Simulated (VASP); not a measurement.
Ga2Cu, 3 atoms in the cell. It takes space group P4/mmm (No. 123, tetragonal). The conventional cell has a = 2.830 Å, b = 2.830 Å, c = 5.839 Å, α = 90.00°, β = 90.00°, γ = 90.00°. Ga (site symmetry 4mm) is surrounded by 1 Ga at 2.39 Å and 4 Cu at 2.64 Å. Cu (site symmetry 4/mmm) has 8 Ga at 2.64 Å and 4 Cu at 2.83 Å as nearest neighbours. 

```yaml
Program: VASP 6.6.1
Task: single point
Functional: PBE
Potentials_or_basis: VASP PAW PBE potentials, release 64 (Ga_d_GW, Cu_GW)
Cutoff: 550 eV
k_mesh: 9 × 9 × 5
Occupations: gaussian, width 0.02 eV
Spin: no spin polarisation
Further_INCAR_settings: ALGO = Fast; EDIFF = 1e-07
```

Potentials or basis: VASP PAW PBE potentials, release 64 (Ga_d_GW, Cu_GW).

Command:

```console
$ cat potpaw_PBE.64/Ga_d_GW/POTCAR potpaw_PBE.64/Cu_GW/POTCAR > POTCAR
$ mpirun -np 1 vasp_std > vasp.out
```

Hardware: 1 thread of Intel(R) Xeon(R) Platinum 8559C (Emerald Rapids), on a shared host.

Problem. Estimate the wall time of this run.

Solution. It took 76 s on 1 thread of Intel(R) Xeon(R) Platinum 8559C (Emerald Rapids) (shared host), peak memory 0.21 GiB. Counts: scf iterations 24, k points 45.
